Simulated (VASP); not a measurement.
# AlInSb2 (P-4m2) in VASP: further runs

Runs on AlInSb2. Level: r2SCAN. Tasks: single point.

Everything below comes from runs of VASP 6.6.1. Logs are shortened: lines on timing, memory, paths and dates and some standing lists are left out, and cuts for length are marked.

**1. The cell of the first run**

The structure is tetragonal, space group P-4m2 (No. 115). The conventional cell has a = 4.439 Å, b = 4.439 Å, c = 6.254 Å, α = 90.00°, β = 90.00°, γ = 90.00°. Within 3.5 Å of Al (site symmetry -4m2) lie 4 Sb at 2.66 Å. In (site symmetry -4m2) has 4 Sb at 2.78 Å within 3.7 Å. Sb (site symmetry 2mm) has 2 Al at 2.66 Å and 2 In at 2.78 Å within 3.5 Å.

**2. Single point, r2SCAN (strain -0.015 along x and y, -0.015 along z)**

Contents of POSCAR:

```
AlInSb2
1.0
    4.4385730569      0.0000000000      0.0000000000
    0.0000000000      4.4385730569      0.0000000000
    0.0000000000      0.0000000000      6.2535906452
Al In Sb
1 1 2
Direct
    0.0000000000      0.0000000000      0.0000000000
    0.5000000000      0.5000000000      0.5000000000
    0.0000000000      0.5000000000      0.2333653700
    0.5000000000      0.0000000000      0.7666346300
```

Contents of INCAR.step1:

```
SYSTEM = AlInSb2
PREC = Accurate
ENCUT = 520
ISMEAR = 0
SIGMA = 0.05
LREAL = .False.
LASPH = .True.
NELM = 80
NBANDS = 21
GGA = PE
ALGO = Normal
EDIFF = 1E-4
LWAVE = .True.
LCHARG = .False.
```

Contents of INCAR.step2:

```
SYSTEM = AlInSb2
PREC = Accurate
ENCUT = 520
EDIFF = 1E-7
ISMEAR = 0
SIGMA = 0.05
LREAL = .False.
LASPH = .True.
NELM = 80
ALGO = Normal
ISIF = 2
LWAVE = .False.
LCHARG = .True.
METAGGA = R2SCAN
LMIXTAU = .True.
LELF = .True.
LVHAR = .True.
NBANDS = 21
ISTART = 1
```

Contents of KPOINTS:

```
regular mesh
0
Gamma
  6 6 4
  0 0 0
```

Potentials or basis: VASP PAW PBE potentials, release 64 (Al, In_d, Sb).

Run with:

```bash
> cat potpaw_PBE.64/Al/POTCAR potpaw_PBE.64/In_d/POTCAR potpaw_PBE.64/Sb/POTCAR > POTCAR
> cp INCAR.step1 INCAR
> mpirun -np 1 vasp_std > vasp.out
> cp INCAR.step2 INCAR
> mpirun -np 1 vasp_std > vasp.out
```

OUTCAR:

```text
SYSTEM = AlInSb2
   PREC = Accurate
   ENCUT = 520
   EDIFF = 1E-7
   ISMEAR = 0
   LREAL = .False.
   LASPH = .True.
   NELM = 80
   ISIF = 2
   METAGGA = R2SCAN
   ISTART = 1

 ion  position               nearest neighbor table
   1  0.000  0.000  0.000-   3 2.66   4 2.66   3 2.66   4 2.66
   2  0.500  0.500  0.500-   3 2.78   4 2.78   4 2.78   3 2.78
   3  0.000  0.500  0.233-   1 2.66   1 2.66   2 2.78   2 2.78
   4  0.500  0.000  0.767-   1 2.66   1 2.66   2 2.78   2 2.78

  LATTYP: Found a simple tetragonal cell.
 ALAT       =     4.4385730569
 C/A-ratio  =     1.4089191650

  Lattice vectors:

 A1 = (   4.4385730569,   0.0000000000,   0.0000000000)
 A2 = (   0.0000000000,   4.4385730569,   0.0000000000)
 A3 = (   0.0000000000,   0.0000000000,   6.2535906452)

Analysis of symmetry for initial positions (statically):
=====================================================================
 Subroutine PRICEL returns:
 Original cell was already a primitive cell.

 Routine SETGRP: Setting up the symmetry group for a
 simple tetragonal supercell.

 Subroutine GETGRP returns: Found  8 space group operations
 (whereof  8 operations were pure point group operations)
 out of a pool of 16 trial point group operations.

The static configuration has the point symmetry D_2d.

Analysis of symmetry for dynamics (positions and initial velocities):
=====================================================================
 Subroutine PRICEL returns:
 Original cell was already a primitive cell.

 Routine SETGRP: Setting up the symmetry group for a
 simple tetragonal supercell.

 Subroutine GETGRP returns: Found  8 space group operations
 (whereof  8 operations were pure point group operations)
 out of a pool of 16 trial point group operations.

The dynamic configuration has the point symmetry D_2d.

 Subroutine INISYM returns: Found  8 space group operations
 (whereof  8 operations are pure point group operations),
 and found     1 'primitive' translations

----------------------------------------------------------------------------------------

                                     Primitive cell

  volume of cell :     123.2016

  direct lattice vectors                    reciprocal lattice vectors
     4.438573057  0.000000000  0.000000000     0.225297632  0.000000000  0.000000000
     0.000000000  4.438573057  0.000000000     0.000000000  0.225297632  0.000000000
     0.000000000  0.000000000  6.253590645     0.000000000  0.000000000  0.159908132

  length of vectors
     4.438573057  4.438573057  6.253590645     0.225297632  0.225297632  0.159908132

  position of ions in fractional coordinates (direct lattice)
     0.000000000  0.000000000  0.000000000
     0.500000000  0.500000000  0.500000000
     0.000000000  0.500000000  0.233365370
     0.500000000  0.000000000  0.766634630

  ion indices of the primitive-cell ions
   primitive index   ion index
                 1           1
                 2           2
                 3           3
                 4           4

----------------------------------------------------------------------------------------

 KPOINTS: regular mesh

Automatic generation of k-mesh.
 Grid dimensions read from file:
 generate k-points for:    6    6    4

 Generating k-lattice:

  Cartesian coordinates                     Fractional coordinates (reciprocal lattice)
     0.037549605  0.000000000  0.000000000     0.166666667  0.000000000  0.000000000
     0.000000000  0.037549605  0.000000000     0.000000000  0.166666667  0.000000000
     0.000000000  0.000000000  0.039977033     0.000000000  0.000000000  0.250000000

  Length of vectors
     0.037549605  0.037549605  0.039977033

  Shift w.r.t. Gamma in fractional coordinates (k-lattice)
     0.000000000  0.000000000  0.000000000

 Subroutine IBZKPT returns following result:
 ===========================================

 Found     30 irreducible k-points:

 Following reciprocal coordinates:
            Coordinates               Weight
  0.000000  0.000000  0.000000      1.000000
  0.166667  0.000000  0.000000      4.000000
  0.333333  0.000000  0.000000      4.000000
  0.500000  0.000000  0.000000      2.000000
  0.166667  0.166667  0.000000      4.000000
  0.333333  0.166667  0.000000      8.000000
[... 16 lines left out ...]
  0.333333  0.000000  0.500000      4.000000
  0.500000  0.000000  0.500000      2.000000
 [... further k-points ...]
   k-points           NKPTS =     30   k-points in BZ     NKDIM =     30   number of bands    NBANDS=     21
   number of dos      NEDOS =    301   number of ions     NIONS =      4
   total plane-waves  NPLWV =  62208
   dimension x,y,z NGX =    36 NGY =   36 NGZ =   48
   dimension x,y,z NGXF=    72 NGYF=   72 NGZF=   96
   ions per type =               1   1   2
   NGX,Y,Z   is equivalent  to a cutoff of  13.48, 13.48, 12.76 a.u.
   NGXF,Y,Z  is equivalent  to a cutoff of  26.97, 26.97, 25.52 a.u.
 SYSTEM =  AlInSb2
   PREC   = accura    normal or accurate (medium, high low for compatibility)
   ISTART =      1    job   : 0-new  1-cont  2-samecut
   ICHARG =      0    charge: 1-file 2-atom 10-const
   ISPIN  =      1    spin polarized calculation?
   LNONCOLLINEAR =      F non collinear calculations
   LSORBIT =      F    spin-orbit coupling
   LASPH  =      T    aspherical Exc in radial PAW
   ENCUT  =  520.0 eV  38.22 Ry    6.18 a.u.   8.25  8.25 11.63*2*pi/ulx,y,z
   NELM   =     80;   NELMIN=  2; NELMDL=  0     # of ELM steps
   EDIFF  = 0.1E-06   stopping-criterion for ELM
   LREAL  =      F    real-space projection
   EDIFFG = 0.1E-05   stopping-criterion for IOM
   NSW    =      0    number of steps for IOM
   IBRION =     -1    ionic relax: 0-MD 1-quasi-New 2-CG
   NFREE  =      0    steps in history (QN), initial steepest desc. (CG)
   ISIF   =      2    stress and relaxation
   ISYM   =      2    0-nonsym 1-usesym 2-fastsym
   POTIM  = 0.5000    time-step for ionic-motion
   TEBEG  =    0.0;   TEEND  =   0.0 temperature during run
   PSTRESS=    0.0 pullay stress
   NELECT =      26.0000    total number of electrons
   NUPDOWN=      -1.0000    fix difference up-down
   EMIN   =  10.00;   EMAX   =-10.00  energy-range for DOS
   EFERMI =   0.00;   METHOD = LEGACY
   ISMEAR =     0;   SIGMA  =   0.05  broadening in eV -4-tet -1-fermi 0-gaus
   EFERMI_NEDOS =   21; number of points for ismear=-14 and -15
   IALGO  =     38    algorithm
   IMIX   =      4    mixing-type and parameters
     AMIX     =   0.40;   BMIX     =  1.00
     AMIX_MAG =   1.60;   BMIX_MAG =  1.00
  volume/ion in A,a.u.               =      30.80       207.85
  Fermi-wavevector in a.u.,A,eV,Ry     =   0.974677  1.841872 12.925460  0.949995
  Thomas-Fermi vector in A             =   2.105155
   LORBIT       =      0    0 simple, 1 ext, 2 COOP (PROOUT), +10 PAW based schemes
   METAGGA = R2SCAN    functional components
   LHFCALC =     F    Hartree Fock is set to
   AEXX    =    0.0000 exact exchange contribution
   IVDW    =     0    specifies the selected vdW correction
   LEPSILON=     F    determine dielectric tensor
   LRPA    =     F    only Hartree local field effects (RPA)
 non-spin polarized calculation
 Gauss-broadening in eV      SIGMA  =   0.05
  energy-cutoff  :      520.00
  volume of cell :      123.20
 maximum number of plane-waves:      3352
 NGX is ok and might be reduce to    36
   NGX = 17   NGY = 17   NGZ = 23

 number of electron      26.0000000 magnetization

 Free energy of the ion-electron system (eV)
  ---------------------------------------------------
  ext. energy  EPLUGINS =         0.00000000
  ---------------------------------------------------
  free energy    TOTEN  =       -81.62792577 eV

  energy without entropy =      -81.62792577  energy(sigma->0) =      -81.62792577

 E-fermi :   5.3217     XC(G=0):  -9.2631

 val. band max:        5.0368448612   @ k =   0.0000   0.0000   0.0000
 cond. band min:       6.1414679804   @ k =   0.5000   0.5000   0.0000
 fundamental gap:      1.1046231192
 Fermi energy:         5.3216791701

 k-point     1 :       0.0000    0.0000    0.0000
  band No.  band energies     occupation
      1     -10.0291      2.00000
      2      -9.9522      2.00000
      3      -9.9522      2.00000
      4      -9.8781      2.00000
      5      -9.8652      2.00000
      6      -6.2551      2.00000
[... 13 lines left out ...]
     20      11.6974      0.00000
     21      13.0884      0.00000

 k-point     2 :       0.1667    0.0000    0.0000
  band No.  band energies     occupation
      1     -10.0228      2.00000
      2      -9.9615      2.00000
      3      -9.9516      2.00000
      4      -9.8758      2.00000
      5      -9.8679      2.00000
      6      -6.0715      2.00000
[... 13 lines left out ...]
     20      12.0537      0.00000
     21      12.5399      0.00000

 k-point     3 :       0.3333    0.0000    0.0000
  band No.  band energies     occupation
      1     -10.0142      2.00000
      2      -9.9764      2.00000
      3      -9.9504      2.00000
      4      -9.8732      2.00000
      5      -9.8705      2.00000
      6      -5.5556      2.00000
[... 13 lines left out ...]
     20      11.1041      0.00000
     21      11.6718      0.00000

 k-point     4 :       0.5000    0.0000    0.0000
  band No.  band energies     occupation
      1     -10.0141      2.00000
      2      -9.9799      2.00000
      3      -9.9497      2.00000
      4      -9.8759      2.00000
      5      -9.8675      2.00000
      6      -4.8879      2.00000
[... 13 lines left out ...]
     20      10.5572      0.00000
     21      10.6806      0.00000

 k-point     5 :       0.1667    0.1667    0.0000
  band No.  band energies     occupation
      1     -10.0175      2.00000
      2      -9.9677      2.00000
      3      -9.9520      2.00000
      4      -9.8739      2.00000
      5      -9.8707      2.00000
      6      -5.8897      2.00000
[... 13 lines left out ...]
     20      11.3284      0.00000
     21      11.3934      0.00000
[... 382 lines left out ...]
     20      11.0539      0.00000
     21      11.0539      0.00000

 k-point    22 :       0.1667    0.0000    0.5000
  band No.  band energies     occupation
      1     -10.0252      2.00000
      2      -9.9621      2.00000
      3      -9.9521      2.00000
      4      -9.8743      2.00000
      5      -9.8678      2.00000
      6      -5.3444      2.00000
[... 13 lines left out ...]
     20      10.3238      0.00000
     21      10.5182      0.00000

 k-point    23 :       0.3333    0.0000    0.5000
  band No.  band energies     occupation
      1     -10.0169      2.00000
      2      -9.9768      2.00000
      3      -9.9508      2.00000
      4      -9.8732      2.00000
      5      -9.8691      2.00000
      6      -5.0010      2.00000
[... 13 lines left out ...]
     20      11.2360      0.00000
     21      11.8554      0.00000

 k-point    24 :       0.5000    0.0000    0.5000
  band No.  band energies     occupation
      1     -10.0170      2.00000
      2      -9.9802      2.00000
      3      -9.9501      2.00000
      4      -9.8759      2.00000
      5      -9.8662      2.00000
      6      -4.7882      2.00000
[... 13 lines left out ...]
     20      11.5870      0.00000
     21      11.9328      0.00000

 [... further k-points ...]
[... 5 lines left out ...]
  --------------------------------------------------------------------------------------
  -------------------------------------------------------------------------------------
  Total        1.8718205      1.8718205      1.9466664      0.0000000      0.0000000      0.0000000
  in kB       24.3421311     24.3421311     25.3154663      0.0000000      0.0000000      0.0000000
  external PRESSURE =      24.6665762 kB  Pullay stress =       0.0000000 kB

 VOLUME and BASIS-vectors are now :
 -----------------------------------------------------------------------------
  energy-cutoff  :      520.00
  volume of cell :      123.20
      direct lattice vectors                 reciprocal lattice vectors
     4.438573057  0.000000000  0.000000000     0.225297632  0.000000000  0.000000000
     0.000000000  4.438573057  0.000000000     0.000000000  0.225297632  0.000000000
     0.000000000  0.000000000  6.253590645     0.000000000  0.000000000  0.159908132

 POSITION                                       TOTAL-FORCE (eV/Angst)
 -----------------------------------------------------------------------------------
      0.00000      0.00000      0.00000        -0.000000      0.000000      0.000000
      2.21929      2.21929      3.12680        -0.000000     -0.000000      0.000000
      0.00000      2.21929      1.45937        -0.000000      0.000000     -0.038531
      2.21929      0.00000      4.79422         0.000000      0.000000      0.038531
 -----------------------------------------------------------------------------------
    total drift:                                0.000000      0.000000      0.000000

  FREE ENERGIE OF THE ION-ELECTRON SYSTEM (eV)
  ---------------------------------------------------
  free  energy   TOTEN  =       -81.6279257700 eV

  energy  without entropy=      -81.6279257700  energy(sigma->0) =      -81.62792577
```

It took 1.9 min on 1 thread of Intel Xeon 6975P-C (Granite Rapids), shared host; peak memory 0.3 GiB.

Results:

```
Free energy            : -81.6279 eV
Pressure               : 2.5 GPa
Largest force          : 0.039 eV/Å
Band gap on the k mesh : 1.10 eV (least direct gap 1.26 eV)
```

Forces on the atoms (eV/Å):
```
Al   0.000  0.000  0.000
In   0.000  0.000  0.000
Sb   0.000  0.000 -0.039
Sb   0.000  0.000  0.039
```

Stress tensor (GPa, compression positive):
```
2.43 0.00 0.00
0.00 2.43 0.00
0.00 0.00 2.53
```

Levels at points of the mesh, in eV from the valence-band top:
```csv
k point,band 9,band 10,band 11,band 12,band 13,band 14,band 15,band 16,band 17,band 18
"(0.00, 0.00, 0.00)",-2.49,-2.49,-0.17,0.00,0.00,1.26,1.55,1.59,3.29,3.29
"(0.50, 0.00, 0.00)",-4.80,-3.09,-2.85,-1.44,-0.89,2.29,2.95,4.75,4.90,5.08
"(0.50, 0.50, 0.00)",-5.94,-2.53,-2.40,-2.40,-2.27,1.10,1.48,1.48,2.08,8.69
"(0.00, 0.00, 0.50)",-3.19,-1.85,-1.85,-1.28,-1.28,1.62,1.91,3.10,3.43,5.76
"(0.50, 0.00, 0.50)",-5.68,-1.40,-1.09,-0.98,-0.78,1.11,1.43,3.75,3.94,4.08
"(0.50, 0.50, 0.50)",-5.80,-3.29,-3.09,-2.94,-2.94,4.27,4.31,4.31,4.60,4.89
```

Caveat: the cell differs from its parent crystal (strain -0.015 along x and y, -0.015 along z); the PAW data sets were made with another functional, which shifts forces and pressure a little; spin-orbit coupling is left out, which moves the levels of the heavy elements.

(Continued in part 2 of 2.)
